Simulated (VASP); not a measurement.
# GW on WO3

How does the gap of WO3 change from the starting functional to GW? The cell has space group Cmcm, a computed entry that need not be the common form of this compound. The start is a computed cell from the Materials Project.

Main program and level: VASP 6.6.1; LDA, no spin polarisation; plane waves and PAW (W, O), in the first sound run; inputs show where later runs differ.

### 1. The structure

The structure is orthorhombic, space group Cmcm (No. 63). Conventional cell: a = 5.478 Å, b = 5.482 Å, c = 7.698 Å, α = 90.00°, β = 90.00°, γ = 90.00°. W has 6 O at 1.87 to 2.01 Å nearest. Nearest to O lie 2 W at 1.93 Å. Nearest to O lie 2 W at 1.87 to 2.01 Å. Farther neighbours and most contacts between anions are not listed.

### 2. Relaxation

The atoms are relaxed first inside the given cell, which is kept (ISIF = 2), since band edges depend on the positions.

INCAR reads:

```
SYSTEM = WO3
PREC = Accurate
ENCUT = 520
EDIFF = 1E-06
NELM = 100
ISMEAR = 0
SIGMA = 0.05
LREAL = .FALSE.
ALGO = Normal
GGA = CA
NBANDS = 32
LASPH = .TRUE.
LWAVE = .FALSE.
LCHARG = .FALSE.
KPAR = 8
IBRION = 2
NSW = 60
ISIF = 2
EDIFFG = -0.01
```

POSCAR reads:

```
WO3
1.0
    2.7390828700     -2.7407524700      0.0000000000
    2.7390828700      2.7407524700      0.0000000000
    0.0000000000      0.0000000000      7.6975634000
W O
2 6
Direct
    0.5258949500      0.4741050500      0.7500000000
    0.4741050500      0.5258949500      0.2500000000
    0.5000000000      0.5000000000      0.5000000000
    0.5000000000      0.5000000000      0.0000000000
    0.4943139900      0.0070190200      0.2500000000
    0.9929809800      0.5056860100      0.2500000000
    0.5056860100      0.9929809800      0.7500000000
    0.0070190200      0.4943139900      0.7500000000
```

KPOINTS reads:

```
Automatic mesh
0
Gamma
5 5 3
0 0 0
```

Potentials, in the order of the species: W and O (PBE family, release 64).

The run is started by

```
> mpirun -np 8 vasp_std
```

The log of the run:

```text
[banner, memory and clock lines left out]
running    8 mpi-ranks, on    1 nodes
 distrk:  each k-point on    1 cores,    8 groups
 distr:  one band on    1 cores,    1 groups

 POSCAR found type information on POSCAR W O
 POSCAR found :  2 types and       8 ions
|                                                                             |
|           W    W    AA    RRRRR   N    N  II  N    N   GGGG   !!!           |
|           W    W   A  A   R    R  NN   N  II  NN   N  G    G  !!!           |
|           W    W  A    A  R    R  N N  N  II  N N  N  G       !!!           |
|           W WW W  AAAAAA  RRRRR   N  N N  II  N  N N  G  GGG   !            |
|           WW  WW  A    A  R   R   N   NN  II  N   NN  G    G                |
|           W    W  A    A  R    R  N    N  II  N    N   GGGG   !!!           |
|                                                                             |
|     For optimal performance we recommend to set                             |
|       NCORE = 2 up to number-of-cores-per-socket                            |
|     NCORE specifies how many cores store one orbital (NPAR=cpu/NCORE).      |
|     This setting can greatly improve the performance of VASP for DFT.       |
|     The default, NCORE=1 might be grossly inefficient on modern             |
|     multi-core architectures or massively parallel machines. Do your        |
|     Unfortunately you need to use the default for GW and RPA                |
|     calculations (for HF NCORE is supported but not extensively tested      |
|     yet).                                                                   |
|                                                                             |

|                                                                             |
|               ----> ADVICE to this user running VASP <----                  |
|                                                                             |
|     You enforced a specific xc type in the INCAR file but a different       |
|     [... a line on the potential file left out ...]
|     I HOPE YOU KNOW WHAT YOU ARE DOING!                                     |
|                                                                             |

 LDA part: xc-table for (Slater(with rela. corr.)+CA(PZ))
 , standard interpolation
 POSCAR, INCAR and KPOINTS ok, starting setup
 FFT: planning ... GRIDC
 FFT: planning ... GRID_SOFT
 FFT: planning ... GRID
 WAVECAR not read
 entering main loop
       N       E                     dE             d eps       ncg     rms          rms(c)
DAV:   1     0.312849579832E+03    0.31285E+03   -0.24941E+04  1152   0.139E+03
DAV:   2    -0.718489802548E+02   -0.38470E+03   -0.36875E+03  1624   0.354E+02
DAV:   3    -0.974465615168E+02   -0.25598E+02   -0.25356E+02  1432   0.921E+01
DAV:   4    -0.978142946229E+02   -0.36773E+00   -0.36744E+00  1360   0.126E+01
DAV:   5    -0.978221472519E+02   -0.78526E-02   -0.78504E-02  1408   0.167E+00    0.723E+01
DAV:   6    -0.809384834518E+02    0.16884E+02   -0.82849E+01  1376   0.483E+01    0.230E+01
DAV:   7    -0.802522513597E+02    0.68623E+00   -0.13739E+01  1360   0.236E+01    0.212E+01
DAV:   8    -0.794896258378E+02    0.76263E+00   -0.28127E+00  1552   0.111E+01    0.572E+00
DAV:   9    -0.793687795602E+02    0.12085E+00   -0.30070E-01  1504   0.388E+00    0.508E-01
DAV:  10    -0.793684217418E+02    0.35782E-03   -0.16285E-02  1424   0.793E-01    0.779E-01
DAV:  11    -0.793679907098E+02    0.43103E-03   -0.12730E-03  1624   0.240E-01    0.193E-01
DAV:  12    -0.793680117476E+02   -0.21038E-04   -0.10013E-04  1416   0.590E-02    0.485E-02
DAV:  13    -0.793680095021E+02    0.22455E-05   -0.14782E-05  1624   0.307E-02    0.168E-02
DAV:  14    -0.793680082164E+02    0.12858E-05   -0.81275E-06  1560   0.201E-02    0.617E-03
DAV:  15    -0.793680081657E+02    0.50669E-07   -0.67669E-07   896   0.579E-03
   1 F= -.79368008E+02 E0= -.79368008E+02  d E =-.793680E+02
 curvature:   0.00 expect dE= 0.000E+00 dE for cont linesearch  0.000E+00
 trial: gam= 0.00000 g(F)=  0.169E+00 g(S)=  0.000E+00 ort = 0.000E+00 (trialstep = 0.100E+01)
 search vector abs. value=  0.169E+00
 bond charge predicted
       N       E                     dE             d eps       ncg     rms          rms(c)
DAV:   1    -0.794202084752E+02   -0.52200E-01   -0.34323E+01  1152   0.340E+01    0.179E+00
DAV:   2    -0.794860838077E+02   -0.65875E-01   -0.94719E-01  1344   0.666E+00    0.289E+00
DAV:   3    -0.794837437104E+02    0.23401E-02   -0.21276E-02  1528   0.837E-01    0.249E+00
DAV:   4    -0.794773762879E+02    0.63674E-02   -0.85680E-02  1368   0.207E+00    0.999E-01
DAV:   5    -0.794738530250E+02    0.35233E-02   -0.93390E-03  1440   0.752E-01    0.588E-01
DAV:   6    -0.794717099023E+02    0.21431E-02   -0.45055E-03  1376   0.435E-01    0.350E-01
DAV:   7    -0.794710160832E+02    0.69382E-03   -0.13847E-03  1384   0.246E-01    0.167E-01
DAV:   8    -0.794708117543E+02    0.20433E-03   -0.57546E-04  1384   0.161E-01    0.832E-02
DAV:   9    -0.794707951372E+02    0.16617E-04   -0.11050E-04  1472   0.673E-02    0.120E-02
DAV:  10    -0.794707952483E+02   -0.11115E-06   -0.45507E-06  1360   0.147E-02
   2 F= -.79470795E+02 E0= -.79470795E+02  d E =-.102787E+00
[... from here on, the cycles between the ionic steps are left out ...]
   3 F= -.79470803E+02 E0= -.79470803E+02  d E =-.102795E+00
   4 F= -.79482413E+02 E0= -.79482413E+02  d E =-.116107E-01
   5 F= -.79485265E+02 E0= -.79485265E+02  d E =-.144621E-01
   6 F= -.79485377E+02 E0= -.79485377E+02  d E =-.112622E-03
   7 F= -.79486598E+02 E0= -.79486598E+02  d E =-.133306E-02
   8 F= -.79487057E+02 E0= -.79487057E+02  d E =-.459537E-03
   9 F= -.79488125E+02 E0= -.79488125E+02  d E =-.152725E-02
  10 F= -.79488858E+02 E0= -.79488858E+02  d E =-.226030E-02
  11 F= -.79488889E+02 E0= -.79488889E+02  d E =-.309834E-04
  12 F= -.79489046E+02 E0= -.79489046E+02  d E =-.188164E-03
  13 F= -.79488742E+02 E0= -.79488742E+02  d E =0.304044E-03
 trial-energy change:    0.000304  1 .order    0.000299   -0.000349    0.000948
 step:   0.7064(harm=  0.7181)  dis= 0.00091  next Energy=   -79.489093 (dE=-0.462E-04)
 bond charge predicted
       N       E                     dE             d eps       ncg     rms          rms(c)
DAV:   1    -0.794888880030E+02   -0.14473E-03   -0.18742E-01  1152   0.268E+00    0.838E-02
DAV:   2    -0.794891364090E+02   -0.24841E-03   -0.38501E-03  1360   0.414E-01    0.153E-01
DAV:   3    -0.794891248599E+02    0.11549E-04   -0.61652E-05  1584   0.418E-02    0.126E-01
DAV:   4    -0.794890932460E+02    0.31614E-04   -0.20356E-04  1168   0.911E-02    0.321E-02
DAV:   5    -0.794890915085E+02    0.17374E-05   -0.22395E-05  1376   0.333E-02    0.189E-02
DAV:   6    -0.794890901714E+02    0.13371E-05   -0.35308E-06  1048   0.121E-02    0.102E-02
DAV:   7    -0.794890896625E+02    0.50896E-06   -0.13365E-06   648   0.752E-03
  14 F= -.79489090E+02 E0= -.79489090E+02  d E =-.432807E-04
 curvature:  -0.56 expect dE=-0.159E-05 dE for cont linesearch -0.127E-11
 trial: gam= 0.03336 g(F)=  0.283E-05 g(S)=  0.000E+00 ort =-0.215E-07 (trialstep = 0.227E+01)
 search vector abs. value=  0.305E-05
 reached required accuracy - stopping structural energy minimisation
```

Elapsed: 1.8 min, on 8 MPI ranks of AMD EPYC 7R43, shared host; peak memory 1.8 GiB.

Lines that name or quote the potential files are left out of all logs, and their timing lines are given in words.

Parts of OUTCAR (step 2):

```text
ion  position               nearest neighbor table
   1  0.526  0.474  0.750-   7 1.87   8 1.87   3 1.93   4 1.93   7 2.01   8 2.01
   2  0.474  0.526  0.250-   5 1.87   6 1.87   3 1.93   4 1.93   6 2.01   5 2.01
   3  0.500  0.500  0.500-   1 1.93   2 1.93
   4  0.500  0.500  0.000-   1 1.93   2 1.93
   5  0.494  0.007  0.250-   2 1.87   2 2.01
   6  0.993  0.506  0.250-   2 1.87   2 2.01
   7  0.506  0.993  0.750-   1 1.87   1 2.01
   8  0.007  0.494  0.750-   1 1.87   1 2.01

  LATTYP: Found a base centered orthorhombic cell.
 ALAT       =     5.4781657400
 B/A-ratio  =     1.0006095471
 C/A-ratio  =     1.4051351794

 Subroutine GETGRP returns: Found  8 space group operations
 (whereof  4 operations were pure point group operations)

The static configuration has the point symmetry C_2h.
 The point group associated with its full space group is D_2h.

 Found     18 irreducible k-points:

   k-points           NKPTS =     18   k-points in BZ     NKDIM =     18   number of bands    NBANDS=     32

   dimension x,y,z NGX =    30 NGY =   30 NGZ =   60
   dimension x,y,z NGXF=    60 NGYF=   60 NGZF=  120

   ENCUT  =  520.0 eV  38.22 Ry    6.18 a.u.   7.20  7.20 14.31*2*pi/ulx,y,z

   NELECT =      48.0000    total number of electrons

 k-points in reciprocal lattice and weights: Automatic mesh
   0.00000000  0.00000000  0.00000000       0.013
   0.20000000  0.00000000  0.00000000       0.053
   0.40000000  0.00000000  0.00000000       0.053
   0.20000000  0.20000000  0.00000000       0.027
   0.40000000  0.20000000  0.00000000       0.053
  -0.40000000  0.20000000  0.00000000       0.053
  -0.20000000  0.20000000  0.00000000       0.027
   0.40000000  0.40000000  0.00000000       0.027
  -0.40000000  0.40000000  0.00000000       0.027
[...]
0.40000000  0.40000000  0.33333333       0.053
  -0.40000000  0.40000000  0.33333333       0.053

 average (electrostatic) potential at core
       1 -46.2768       2 -46.2768       3 -73.8125       4 -73.8125       5 -74.1611
       6 -74.1611       7 -74.1611       8 -74.1611

 E-fermi :   0.0368

 k-point     1 :       0.0000    0.0000    0.0000
  band No.  band energies     occupation
    ...
     20      -1.6415      2.00000
     21      -1.4108      2.00000
     22      -1.2917      2.00000
     23      -1.0711      2.00000
     24      -1.0638      2.00000
     25       0.7647      0.00000
     26       1.0142      0.00000
     27       1.7477      0.00000
     28       1.8229      0.00000
     29       3.9969      0.00000
    ...

 k-point     2 :       0.2000    0.0000    0.0000
  band No.  band energies     occupation
    ...
     20      -1.7005      2.00000
     21      -1.3302      2.00000
     22      -1.2967      2.00000
     23      -1.0716      2.00000
     24      -0.9700      2.00000
     25       0.8882      0.00000
     26       2.0434      0.00000
     27       2.3446      0.00000
     28       2.4065      0.00000
     29       4.0364      0.00000
    ...

 k-point     3 :       0.4000    0.0000    0.0000
  band No.  band energies     occupation
    ...
     20      -1.9930      2.00000
     21      -1.4430      2.00000
     22      -1.3152      2.00000
     23      -1.0663      2.00000
     24      -0.2202      2.00000
     25       0.9007      0.00000
     26       3.4977      0.00000
     27       3.6610      0.00000
     28       3.7182      0.00000
     29       4.0488      0.00000
    ...

  Total       -5.1386533     -4.8206964    -10.8755192      0.0000000      0.0000000      0.0000000
  in kB      -71.2363479    -66.8285609   -150.7656225      0.0000000      0.0000000      0.0000000
  external PRESSURE =     -96.2768438 kB  Pullay stress =       0.0000000 kB

  energy-cutoff  :      520.00
  volume of cell :      115.57
      direct lattice vectors                 reciprocal lattice vectors
     2.739082870 -2.740752470  0.000000000     0.182542852 -0.182431652  0.000000000
     2.739082870  2.740752470  0.000000000     0.182542852  0.182431652  0.000000000
     0.000000000  0.000000000  7.697563400     0.000000000  0.000000000  0.129911239

 POSITION                                       TOTAL-FORCE (eV/Angst)
 -----------------------------------------------------------------------------------
      2.73908     -0.23440      5.77317         0.000000     -0.002222      0.000000
      2.73908      0.23440      1.92439         0.000000      0.002222     -0.000000
      2.73908      0.00000      3.84878         0.000000      0.000000      0.000000
      2.73908      0.00000      7.69756         0.000000      0.000000      0.000000
      1.36430     -1.33369      1.92439         0.001194     -0.003279      0.000000
      4.11387     -1.33369      1.92439        -0.001194     -0.003279     -0.000000
      4.11387      1.33369      5.77317        -0.001194      0.003279     -0.000000
      1.36430      1.33369      5.77317         0.001194      0.003279      0.000000
 -----------------------------------------------------------------------------------
    total drift:                                0.000000     -0.000000      0.000000

  FREE ENERGIE OF THE ION-ELECTRON SYSTEM (eV)
  ---------------------------------------------------
  free  energy   TOTEN  =       -79.4890896625 eV

  energy  without entropy=      -79.4890896625  energy(sigma->0) =      -79.48908966

 reached required accuracy - stopping structural energy minimisation

[... 3 further parts left out ...]
```

CONTCAR:

```
WO3
   1.00000000000000
     2.7390828699999998   -2.7407524699999999    0.0000000000000000
     2.7390828699999998    2.7407524699999999    0.0000000000000000
     0.0000000000000000    0.0000000000000000    7.6975633999999999
  W               O
     2     6
Direct
     0.5427626603211052    0.4572373396788950    0.7500000000000000
     0.4572373396788950    0.5427626603211052    0.2500000000000000
     0.5000000000000000    0.5000000000000000    0.5000000000000000
     0.5000000000000000    0.5000000000000000    1.0000000000000000
     0.4923503384452921    0.0057351137197131    0.2500000000000000
     0.9942648862802870    0.5076496615547081    0.2500000000000000
     0.5076496615547081    0.9942648862802870    0.7500000000000000
     0.0057351137197131    0.4923503384452921    0.7500000000000000
```

The PAW data sets were made with PBE, though LDA sets exist; this is a small mismatch. The data set W keeps the semicore shell frozen, which is cheaper and a little less accurate. The run keeps the 8 symmetry operations of its start, so it cannot find a distortion of lower symmetry.

Step by step:

```csv
step,energy less that of the first step (eV),largest force (eV/Å)
1,0.0000,0.9390
2,-0.1028,0.2497
3,-0.1028,0.2416
4,-0.1144,0.1641
5,-0.1173,0.1414
6,-0.1174,0.1388
7,-0.1186,0.0439
8,-0.1190,0.0377
9,-0.1201,0.0363
10,-0.1208,0.0436
11,-0.1209,0.0611
12,-0.1210,0.0250
13,-0.1207,0.0680
14,-0.1211,0.0035
```

The atoms that moved most (Å):

```
atom      dx      dy     dz  length
  W1   0.000  -0.092  0.000   0.092
  W2   0.000   0.092  0.000   0.092
  O5  -0.009   0.002  0.000   0.009
  O8  -0.009  -0.002  0.000   0.009
  O6   0.009   0.002  0.000   0.009
  O7   0.009  -0.002  0.000   0.009
```

The relaxed structure:

```cif
data_structure
_symmetry_space_group_name_H-M 'P 1'
_symmetry_Int_Tables_number 1
_cell_length_a 3.8748
_cell_length_b 3.8748
_cell_length_c 7.6976
_cell_angle_alpha 90.000
_cell_angle_beta 90.000
_cell_angle_gamma 90.035
_cell_volume 115.57
loop_
_atom_site_label
_atom_site_type_symbol
_atom_site_fract_x
_atom_site_fract_y
_atom_site_fract_z
_atom_site_occupancy
W1 W 0.54276 0.45724 0.75000 1
W2 W 0.45724 0.54276 0.25000 1
O3 O 0.50000 0.50000 0.50000 1
O4 O 0.50000 0.50000 0.00000 1
O5 O 0.49235 0.00574 0.25000 1
O6 O 0.99426 0.50765 0.25000 1
O7 O 0.50765 0.99426 0.75000 1
O8 O 0.00574 0.49235 0.75000 1
```

Numbers from this step:

| Quantity | Value |
| --- | --- |
| free energy (TOTEN) | -79.4891 eV |
| Fermi energy | 0.0368 eV |
| pressure | -9.628 GPa |

At LDA, with these data sets, the largest force is down to 0.0035 eV/Å.

(Part 1 of 4 ends here.)

[Lines on the potential files, build, host, timing and source positions are cut from VASP's logs without a mark.]

[Logs are printed without paths, hosts, clocks, repeated set-up lines and the standing remarks that a program may print on its own settings, such as how far it seeks lower states.]

[Hosts, paths, dates, database ids (printed as entryN), source tags and the programs' standing remarks are cut or masked in the printed files.]

[Pressures printed for these runs are not shown converged in the cutoff: they can be off by several GPa and have the wrong sign.]

[In band tables of VASP the shares of atoms and orbitals are scaled to a sum of 1 inside the atoms' spheres.]
